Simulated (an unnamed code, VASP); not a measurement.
# ScF3 in two plane-wave programs, part 2 of 2

One calculation is typed for both programs; each brings its own data sets and cutoff. How far apart do they land?

VASP 6.6.1 and the unnamed code.

So far. Step 4 (Comparison): The walks stopped with 0.00 GPa left in the unnamed code and -0.01 GPa in VASP; each walk ends within a tolerance, so the volume difference is uncertain by about these residues over the bulk modulus, most in soft cells.

**5. The unnamed code: relaxation of cell and atoms, r2SCAN with rVV10**

Level of this step: the unnamed code beside VASP: Kohn-Sham DFT, plane waves, r2SCAN with rVV10 (unnamed code).

The relaxed volume is the usual yardstick between codes: its relative difference is about their pressure difference at one cell divided by the bulk modulus.

input.yaml

```yaml
crystal:
  lattice:
    - [4.0521798115, 0.0, 0.0]
    - [0.0, 4.0521798115, 0.0]
    - [0.0, 0.0, 4.0521798115]
  atoms:
    - { symbol: Sc, position: [0.0, 0.0, 0.0] }
    - { symbol: F, position: [0.0, 0.0, 0.5] }
    - { symbol: F, position: [0.0, 0.5, 0.0] }
    - { symbol: F, position: [0.5, 0.0, 0.0] }
hamiltonian:
  xc: r2scan
  pseudopotentials: { kind: paw }
  dispersion: rvv10
kpoints:
  mp_grid: { grid: [6, 6, 6] }
scf:
  occupations: { method: gaussian, width: 0.03 }
relax:
  f_tol: 0.01
  max_steps: 60
  cell: { stress_tol: 0.05 }
output:
  forces: true
  stress: true
```

Command:

```console
$ dft run input.yaml --threads 4 --pin off --max-ram 9216MiB --backend cpu --events-out ev --progress --plain --runs-dir out
```

Numbers of over 12 decimals in the logs are rounded to 6 here.

The log of the run:

```text
[...]
Crystal: 4 atoms, lattice volume = 66.537 Å³
Basis set: ecut = 500 eV, 1743 PW (Γ), exchange–correlation on 144×144×144 points (64 copies of the dense FFT grid, shifted against one another)
Bands: 20, of which v1, the nominal top of the filled ones, is band 16 counted from 1 (15 counted from 0)
Symmetry: 48 space group operations
[...]
k-points: 20 of 216
[...]
0.000000      -0.000000       0.040507
  P = ⅓ Tr σ = 0.0405 GPa (0.405 kbar)
--- Relaxed structure (3 steps of the walk, 3 accepted, 1 SCFs on fresh bases) ---
[...]
cell:  # Å, volume = 65.0340 Å³
    - [4.021426, 0, 0]
    - [0, 4.021426, 0.0]
    - [0, 0.0, 4.021426]
  atoms:
    - { symbol: Sc, position: [0, 0, 0] }
    - { symbol: F, position: [0, 0, 0.5] }
    - { symbol: F, position: [0, 0.5, 0] }
    - { symbol: F, position: [0.5, 0, 0] }
[key lines of the parts left out:]
SCF converged after 6 iterations
Free energy (F): -4576.354302 eV
Fermi energy:    2.654203 eV
```

It took 8 s on 4 threads of AMD EPYC 7R32 (Zen 2), shared host; peak memory 0.62 GiB; 28 s of CPU time.

**6. VASP: relaxation of cell and atoms, r2SCAN with rVV10**

The same cell, functional, mesh and smearing now go to VASP, with its own data sets and cutoff.

INCAR

```
SYSTEM = ScF3
PREC = Accurate
ENCUT = 520
EDIFF = 1E-06
NELM = 100
ISMEAR = 0
SIGMA = 0.03
LREAL = .FALSE.
ALGO = Normal
METAGGA = R2SCAN
LUSE_VDW = .TRUE.
IVDW_NL = 2
BPARAM = 11.95
CPARAM = 0.0093
LASPH = .TRUE.
NBANDS = 22
LORBIT = 11
LWAVE = .FALSE.
LCHARG = .FALSE.
KPAR = 4
IBRION = 2
NSW = 50
ISIF = 3
EDIFFG = -0.004
```

POSCAR

```
ScF3
1.0
    4.0521798115      0.0000000000      0.0000000000
    0.0000000000      4.0521798115      0.0000000000
    0.0000000000      0.0000000000      4.0521798115
Sc F
1 3
Direct
    0.0000000000      0.0000000000      0.0000000000
    0.0000000000      0.0000000000      0.5000000000
    0.0000000000      0.5000000000      0.0000000000
    0.5000000000      0.0000000000      0.0000000000
```

KPOINTS

```
Automatic mesh
0
Gamma
6 6 6
0 0 0
```

Potentials, in the order of the species: Sc_sv and F (PBE family, release 64).

Command:

```console
$ mpirun -np 4 vasp_std
```

The log of the run:

```text
[banner, memory and clock lines left out]
running    4 mpi-ranks, on    1 nodes
[...]
|                                                                             |
|               ----> ADVICE to this user running VASP <----                  |
|                                                                             |
|     You have switched on vdW-DFT.                                           |
|     This routine was written and supplied by Jiri Klimes. We recommend      |
|     that you carefully read and cite the following publications:            |
|       J. Klimes, D.R. Bowler, A. Michelides                                 |
|          J. Phys.: Cond Matt. 22 022201 (2010)                              |
|       J. Klimes, D.R. Bowler, A. Michelides                                 |
|          Phys. Rev. B. 83, 195131 (2011)                                    |
|     and references therein.                                                 |
|                                                                             |

[...]
DAV:   6    -0.365104845999E+02    0.53295E-05   -0.19947E-06   646   0.159E-02    0.303E-03
Total rVV10 correction in eV:      1.1203635    32.0019541
Total rVV10 correction in eV:      1.1203635    32.0019541
Total rVV10 correction in eV:      1.1203635    32.0019541
Total rVV10 correction in eV:      1.1203635    32.0019541
DAV:   7    -0.365104835308E+02    0.10691E-05   -0.36721E-07   566   0.682E-03    0.175E-03
Total rVV10 correction in eV:      1.1203745    32.0019541
Total rVV10 correction in eV:      1.1203745    32.0019541
Total rVV10 correction in eV:      1.1203745    32.0019541
Total rVV10 correction in eV:      1.1203745    32.0019541
DAV:   8    -0.365104836774E+02   -0.14664E-06   -0.69150E-08   614   0.377E-03
Total rVV10 correction in eV:      1.1203795    32.0019541
Total rVV10 correction in eV:      1.1203795    32.0019541
Total rVV10 correction in eV:      1.1203795    32.0019541
Total rVV10 correction in eV:      1.1203795    32.0019541
Total rVV10 correction in eV:      1.1203775    32.0019541
Total rVV10 correction in eV:      1.1203775    32.0019541
Total rVV10 correction in eV:      1.1203775    32.0019541
Total rVV10 correction in eV:      1.1203775    32.0019541
   3 F= -.36510484E+02 E0= -.36510484E+02  d E =-.385637E-02
[...]
reached required accuracy - stopping structural energy minimisation
```

Parts of OUTCAR (step 6):

```text
  Total       -0.0123821     -0.0123821     -0.0123821      0.0000000     -0.0000000      0.0000000
  in kB       -0.3022310     -0.3022310     -0.3022310      0.0000000     -0.0000000      0.0000000
  external PRESSURE =      -0.3022310 kB  Pullay stress =       0.0000000 kB

 POSITION                                       TOTAL-FORCE (eV/Angst)
 -----------------------------------------------------------------------------------
      0.00000      0.00000      0.00000        -0.000000      0.000000      0.000000
      0.00000     -0.00000      2.01694         0.000000     -0.000000      0.000000
     -0.00000      2.01694      0.00000        -0.000000      0.000000      0.000000
      2.01694     -0.00000      0.00000        -0.000000      0.000000      0.000000
 -----------------------------------------------------------------------------------
    total drift:                               -0.000000      0.000000      0.000000

  FREE ENERGIE OF THE ION-ELECTRON SYSTEM (eV)
  ---------------------------------------------------
  free  energy   TOTEN  =       -36.5104836774 eV

  energy  without entropy=      -36.5104836774  energy(sigma->0) =      -36.51048368

[... 2 parts as in an earlier step ...]

[... 2 further parts left out ...]
[key lines of the parts left out:]
E-fermi :  -4.0038
```

**7. Side by side**

What differs besides the data sets and the points named for the pairs above, as far as they apply: VASP keeps PBE cores, the unnamed code makes them for the functional; the cutoff is 500 eV in the unnamed code and 520 eV in VASP. Total energies have different zeros and are not compared.

The two programs side by side:

```tsv
quantity	unnamed code	VASP	difference
volume (Å³)	65.03	65.64	-0.92 %
edge a after relaxation, in the typed setting (Å)	4.021	4.034	-0.31 %
```

The walks stopped with 0.04 GPa left in the unnamed code and -0.03 GPa in VASP; each walk ends within a tolerance, so the volume difference is uncertain by about these residues over the bulk modulus, most in soft cells.

**8. Summary of results**

```json
{"difference in volume (relaxation of cell and atoms, PBE)": "-0.47 %", "difference in volume (relaxation of cell and atoms, r2SCAN with rVV10)": "-0.92 %"}
```

What this shows: The difference in volume is -0.92 % (relaxation of cell and atoms, r2SCAN with rVV10), within the 1.2 % picked in this series as the mark of a large difference, as far as the stopping tolerances let one tell. How closely two codes agree says nothing of how well the functional describes the real material.

[Lines on the potential files, build, host, timing and source positions are cut from VASP's logs without a mark.]

[Logs are printed without paths, hosts, clocks, repeated set-up lines and the standing remarks that a program may print on its own settings, such as how far it seeks lower states.]

[Hosts, paths, dates, database ids (printed as entryN), source tags and the programs' standing remarks are cut or masked in the printed files.]
